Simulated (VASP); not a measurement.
# MnNiO₂: DFT+U with U raised in steps, by symmetry

MnNiO₂, P4/mmm (no. 123), 4 atoms in the cell. PBEsol, DFT+U, U raised in steps; PAW potentials Ni, Mn_pv, O (PBE set).

| Symmetry (ISYM) | U at once less U in steps (meV/atom) | Gap with U at once (eV) | Time (s) |
|---|---|---|---|
| 0 | 0.0 | 0.09 | 194 |
| 2 | 0.0 | 0.09 | 68 |

Limits: One magnetic order was run, so the gaps needn't be those of the ground state; other fillings of the same shell may lie lower.

## Input of the first row

INCAR.step1:
```
SYSTEM = MnNiO2
PREC = Accurate ; ENCUT = 520
EDIFF = 1E-6 ; NELM = 200
ALGO = Normal ; ISMEAR = 0
SIGMA = 0.05 ; LREAL = .FALSE.
LASPH = .TRUE. ; LMAXMIX = 4
LORBIT = 11 ; LWAVE = .TRUE.
LCHARG = .TRUE. ; GGA = PS
ISPIN = 2 ; MAGMOM = 2 5 0 0
ISYM = 0 ; AMIX = 0.2
BMIX = 1E-4 ; AMIX_MAG = 0.8
BMIX_MAG = 1E-4 ; LDAU = .TRUE.
LDAUTYPE = 2 ; LDAUL = 2 2 -1
LDAUU = 0 0 0 ; LDAUJ = 0 0 0
LDAUPRINT = 1
```

INCAR.step2, as INCAR.step1 but for:
```
- LDAUU = 0 0 0
+ LDAUU = 1 1 0
+ ISTART = 1
+ ICHARG = 1
```

INCAR.step3, as INCAR.step2 but for:
```
- LDAUU = 1 1 0
+ LDAUU = 2 2 0
```

INCAR.step4 to INCAR.step6 change the same tag again: LDAUU = 3 3 0, 4 4 0, 5 5 0.

INCAR.step7, as INCAR.step6 but for:
```
- LWAVE = .TRUE.
- LCHARG = .TRUE.
- ISTART = 1
- ICHARG = 1
+ LWAVE = .FALSE.
+ LCHARG = .FALSE.
```

KPOINTS:
```
k-points
0
Gamma
  6 6 5
```

POSCAR:
```
MnNiO2
1.0
    3.0944370000      0.0000000000      0.0000000000
    0.0000000000      3.0944370000      0.0000000000
    0.0000000000      0.0000000000      4.3740870000
Ni Mn O
1 1 2
Direct
    0.0000000000      0.0000000000      0.0000000000
    0.5000000000      0.5000000000      0.5000000000
    0.0000000000      0.0000000000      0.5000000000
    0.5000000000      0.5000000000      0.0000000000
```

Commands (each step's output is kept before the next begins):
```
cat potpaw_PBE.64/Ni/POTCAR potpaw_PBE.64/Mn_pv/POTCAR potpaw_PBE.64/O/POTCAR > POTCAR
cp INCAR.step1 INCAR
mpirun -np 4 vasp_std > vasp.out
cp INCAR.step2 INCAR
mpirun -np 4 vasp_std > vasp.out
cp INCAR.step3 INCAR
mpirun -np 4 vasp_std > vasp.out
cp INCAR.step4 INCAR
mpirun -np 4 vasp_std > vasp.out
cp INCAR.step5 INCAR
mpirun -np 4 vasp_std > vasp.out
cp INCAR.step6 INCAR
mpirun -np 4 vasp_std > vasp.out
rm WAVECAR CHGCAR CHG
cp INCAR.step7 INCAR
mpirun -np 4 vasp_std > vasp.out
```

Changes of the last row against the first:
```
(all steps)
- ISYM = 0
+ ISYM = 2
```

VASP 6.6.1 took 194 s on 4 cores (AMD EPYC 9R45 (Zen 5)), a shared host.
